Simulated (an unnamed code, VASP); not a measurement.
# Cross-check of BaCuTeS between VASP and the unnamed code

Aim: how closely do two programs agree when they are given the same cell, functional and k mesh? The cell is invented: As first built, before any earlier steps moved the atoms (in the runner's words): it takes the BaCuS2 structure with some of its atoms replaced by other elements, volume scaled by an estimate. It may not be a known or stable phase. The cell is taken from a series of VASP runs on this material, whose earlier steps may have relaxed, scaled or displaced it; both programs get it as it stands.

Main program and level: unnamed code; plane waves, with VASP 6.6.1 beside it; single point at PBEsol.

## 1. Set-up

The structure is orthorhombic, space group Imm2 (No. 44). The conventional cell has a = 3.834 Å, b = 4.361 Å, c = 12.132 Å, α = 90.00°, β = 90.00°, γ = 90.00°. Nearest to Ba lie 4 S at 3.19 Å and 2 Cu at 3.36 Å and 5 Te at 3.64 to 3.87 Å and 2 Ba at 3.83 Å. Te has 2 Cu at 2.55 Å and 5 Ba at 3.64 to 3.87 Å nearest. Nearest to Cu lie 2 S at 2.28 Å and 2 Te at 2.55 Å. S has 2 Cu at 2.28 Å and 4 Ba at 3.19 Å nearest. As first built, before any earlier steps moved the atoms (in the runner's words): sites of the BaCuS2 structure (space group 119) filled with other elements, volume scaled by an estimate. Farther neighbours and most contacts between anions are not listed.

## 2. VASP: single point, PBEsol

A single point gives forces, pressure and levels at one fixed geometry, so differences don't come from the geometry; what else differs is listed under the comparison.

Lines of VASP's logs that name or quote its potential files are left out.

INCAR

```
SYSTEM = BaCuTeS
PREC = Accurate
ENCUT = 400
EDIFF = 1E-06
NELM = 100
ISMEAR = -5
SIGMA = 0.05
LREAL = .FALSE.
ALGO = Normal
GGA = PS
NBANDS = 30
LORBIT = 11
LWAVE = .FALSE.
LCHARG = .FALSE.
KPAR = 2
NEDOS = 2001
```

POSCAR

```
BaCuTeS
1.0
   -1.9169425143      2.1806162538      6.0661496918
    1.9169425143     -2.1806162538      6.0661496918
    1.9169425143      2.1806162538     -6.0661496918
Ba Te Cu S
1 1 1 1
Direct
    0.9721106841      0.9721106841      0.0000000000
    0.6528365667      0.6528365667      0.0000000000
    0.2617353442      0.7617353442      0.5000000000
    0.3633174050      0.3633174050      0.0000000000
```

KPOINTS

```
Automatic mesh
0
Gamma
10 10 10
0 0 0
```

PAW data sets: Ba_sv, Te, Cu and S (PBE family, release 64).

On the command line:

```bash
$ mpirun -np 2 vasp_std
```

Numbers of over 12 decimals in the logs are rounded to 6 here.

The program printed:

```text
[banner, memory and clock lines left out]
running    2 mpi-ranks, on    1 nodes
 distrk:  each k-point on    1 cores,    2 groups
 distr:  one band on    1 cores,    1 groups

 POSCAR found type information on POSCAR BaTeCuS
 POSCAR found :  4 types and       4 ions
|                                                                             |
|               ----> ADVICE to this user running VASP <----                  |
|                                                                             |
|     You enforced a specific xc type in the INCAR file but a different       |
|     [... a line on the potential file left out ...]
|     I HOPE YOU KNOW WHAT YOU ARE DOING!                                     |
|                                                                             |

 LDA part: xc-table for (Slater+PW92), standard interpolation
 POSCAR, INCAR and KPOINTS ok, starting setup
 FFT: planning ... GRIDC
 FFT: planning ... GRID_SOFT
 FFT: planning ... GRID
 WAVECAR not read
 entering main loop
       N       E                     dE             d eps       ncg     rms          rms(c)
DAV:   1     0.209719554637E+03    0.20972E+03   -0.10928E+04 10260   0.873E+02
DAV:   2    -0.854854785945E+00   -0.21057E+03   -0.18996E+03 11178   0.226E+02
DAV:   3    -0.198991932518E+02   -0.19044E+02   -0.18317E+02 13930   0.757E+01
DAV:   4    -0.207753447225E+02   -0.87615E+00   -0.87128E+00 14422   0.139E+01
DAV:   5    -0.208015752513E+02   -0.26231E-01   -0.26224E-01 13880   0.249E+00    0.170E+01
DAV:   6    -0.253710261569E+02   -0.45695E+01   -0.48405E+01 12634   0.160E+02    0.152E+01
DAV:   7    -0.187926883497E+02    0.65783E+01   -0.15726E+01 13022   0.871E+01    0.646E+00
DAV:   8    -0.183237018830E+02    0.46899E+00   -0.46752E+00 14040   0.521E+01    0.417E+00
DAV:   9    -0.183405710309E+02   -0.16869E-01   -0.19902E+00 13720   0.354E+01    0.263E+00
DAV:  10    -0.182156858910E+02    0.12489E+00   -0.31142E-01 14222   0.158E+01    0.446E-01
DAV:  11    -0.182202269673E+02   -0.45411E-02   -0.58864E-02 14018   0.105E+00    0.491E-01
DAV:  12    -0.182196052569E+02    0.62171E-03   -0.23933E-03 17072   0.108E+00    0.287E-01
DAV:  13    -0.182196812462E+02   -0.75989E-04   -0.88890E-04 16520   0.514E-01    0.159E-01
DAV:  14    -0.182196190124E+02    0.62234E-04   -0.26910E-04 15992   0.409E-01    0.121E-01
DAV:  15    -0.182196282762E+02   -0.92638E-05   -0.59009E-05 16364   0.114E-01    0.881E-02
DAV:  16    -0.182196153787E+02    0.12897E-04   -0.44774E-05 13522   0.176E-01    0.422E-02
DAV:  17    -0.182196144070E+02    0.97174E-06   -0.67065E-06 12330   0.122E-02
   1 F= -.18219614E+02 E0= -.18219614E+02  d E =0.000000E+00
|                                                                             |
|           W    W    AA    RRRRR   N    N  II  N    N   GGGG   !!!           |
|           W    W   A  A   R    R  NN   N  II  NN   N  G    G  !!!           |
|           W    W  A    A  R    R  N N  N  II  N N  N  G       !!!           |
|           W WW W  AAAAAA  RRRRR   N  N N  II  N  N N  G  GGG   !            |
|           WW  WW  A    A  R   R   N   NN  II  N   NN  G    G                |
|           W    W  A    A  R    R  N    N  II  N    N   GGGG   !!!           |
|                                                                             |
|     Tetrahedron method does not include variations of the Fermi             |
|     occupations, so forces and stress will be inaccurate. We suggest        |
|     using a different smearing scheme ISMEAR = 1 or 2 for metals in         |
|     relaxations.                                                            |
|                                                                             |
```

OUTCAR, selected parts (step 2):

```text
ion  position               nearest neighbor table
   1  0.972  0.972  0.000-   4 3.19   4 3.19   4 3.19   4 3.19   3 3.36   3 3.36   2 3.64   2 3.64
                             2 3.64   2 3.64   2 3.87
   2  0.653  0.653  0.000-   3 2.55   3 2.55   1 3.64   1 3.64   1 3.64   1 3.64   1 3.87
   3  0.262  0.762  0.500-   4 2.28   4 2.28   2 2.55   2 2.55   1 3.36   1 3.36
   4  0.363  0.363  0.000-   3 2.28   3 2.28   1 3.19   1 3.19   1 3.19   1 3.19

  LATTYP: Found a body centered orthorhombic cell.
 ALAT       =     3.8338850286
 B/A-ratio  =     1.1375491114
 C/A-ratio  =     3.1644922300

 Subroutine GETGRP returns: Found  4 space group operations
 (whereof  4 operations were pure point group operations)

The static configuration has the point symmetry C_2v.

 Found    171 irreducible k-points:

   k-points           NKPTS =    171   k-points in BZ     NKDIM =    171   number of bands    NBANDS=     30

   dimension x,y,z NGX =    48 NGY =   48 NGZ =   48
   dimension x,y,z NGXF=    96 NGYF=   96 NGZF=   96

   ENCUT  =  400.0 eV  29.40 Ry    5.42 a.u.  10.97 10.97 10.97*2*pi/ulx,y,z

   NELECT =      33.0000    total number of electrons

 k-points in reciprocal lattice and weights: Automatic mesh
   0.00000000  0.00000000  0.00000000       0.001
   0.10000000  0.00000000 -0.00000000       0.004
   0.20000000  0.00000000 -0.00000000       0.004
   0.30000000 -0.00000000  0.00000000       0.004
   0.40000000 -0.00000000  0.00000000       0.004
   0.50000000 -0.00000000  0.00000000       0.002
   0.00000000  0.10000000 -0.00000000       0.004
   0.10000000  0.10000000 -0.00000000       0.008
   0.20000000  0.10000000 -0.00000000       0.008
[...]
-0.40000000 -0.40000000  0.40000000       0.002
   0.50000000  0.50000000  0.50000000       0.001

 average (electrostatic) potential at core
       1 -34.7401       2 -89.1196       3 -66.1377       4 -86.4171

 E-fermi :   4.5925

 k-point     1 :       0.0000    0.0000    0.0000
  band No.  band energies     occupation
    ...
     11       1.9926      2.00000
     12       2.1286      2.00000
     13       2.2995      2.00000
     14       3.5457      2.00000
     15       4.5227      2.00000
     16       5.2797      0.00000
     17       5.4161      0.00000
     18       5.5117      0.00000
     19       7.2940      0.00000
     20       8.7250      0.00000
    ...

 k-point     2 :       0.1000    0.0000   -0.0000
  band No.  band energies     occupation
    ...
     11       1.8905      2.00000
     12       2.1085      2.00000
     13       2.3598      2.00000
     14       3.5978      2.00000
     15       4.1236      2.00000
     16       5.2286      0.00000
     17       5.3113      0.00000
     18       5.7929      0.00000
     19       7.7484      0.00000
     20       8.5707      0.00000
    ...

 k-point     3 :       0.2000    0.0000   -0.0000
  band No.  band energies     occupation
    ...
     11       1.7389      2.00000
     12       2.0616      2.00000
     13       2.3840      2.00000
     14       3.5836      2.00000
     15       3.7157      2.00000
     16       5.0693     -0.10316
     17       5.1372      0.00000
     18       6.2635      0.00000
     19       8.1905      0.00000
     20       8.6906      0.00000
    ...

  Total       -0.4020991     -0.0037677      0.0823919      0.0000000      0.0000000      0.0000000
  in kB       -6.3515860     -0.0595145      1.3014684      0.0000000      0.0000000      0.0000000
  external PRESSURE =      -1.7032107 kB  Pullay stress =       0.0000000 kB

  energy-cutoff  :      400.00
  volume of cell :      101.43
      direct lattice vectors                 reciprocal lattice vectors
    -1.916942514  2.180616254  6.066149692     0.000000000  0.229292980  0.082424606
     1.916942514 -2.180616254  6.066149692     0.260832026  0.000000000  0.082424606
     1.916942514  2.180616254 -6.066149692     0.260832026  0.229292980  0.000000000

 POSITION                                       TOTAL-FORCE (eV/Angst)
 -----------------------------------------------------------------------------------
      0.00000      0.00000     11.79394        -0.000000      0.000000     -0.051607
      0.00000      0.00000      7.92041        -0.000000     -0.000000      0.037033
      1.91694      0.00000      3.17545         0.000000     -0.000000      0.004482
      0.00000      0.00000      4.40788         0.000000     -0.000000      0.010092
 -----------------------------------------------------------------------------------
    total drift:                                0.000000     -0.000000      0.000261

  FREE ENERGIE OF THE ION-ELECTRON SYSTEM (eV)
  ---------------------------------------------------
  free  energy   TOTEN  =       -18.2196144070 eV

  energy  without entropy=      -18.2196144070  energy(sigma->0) =      -18.21961441

 total charge
# of ion       s       p       d       tot
------------------------------------------
    1        2.005   5.586   0.332   7.924
    2        1.365   1.994   0.033   3.391
    3        0.415   0.409   9.189  10.013
    4        1.321   2.366   0.000   3.688
--------------------------------------------------
tot          5.106  10.355   9.554  25.016

[... 3 further parts left out ...]
```

This run has no spin polarisation, so a moment on Cu, if there is one, isn't seen. Its electron count is odd, so without a moment it is a metal by construction. Harder data sets than Ba_sv exist (the GW ones), and pressures, volumes and forces can shift noticeably with them. With tetrahedra the forces and stress of a metal are not exact derivatives of the energy.

[end of part 1 of 2]

[Lines on the potential files, build, host, timing and source positions are cut from VASP's logs without a mark.]

[Logs are printed without paths, hosts, clocks, repeated set-up lines and the standing remarks that a program may print on its own settings, such as how far it seeks lower states.]

[Hosts, paths, dates, database ids (printed as entryN), source tags and the programs' standing remarks are cut or masked in the printed files.]
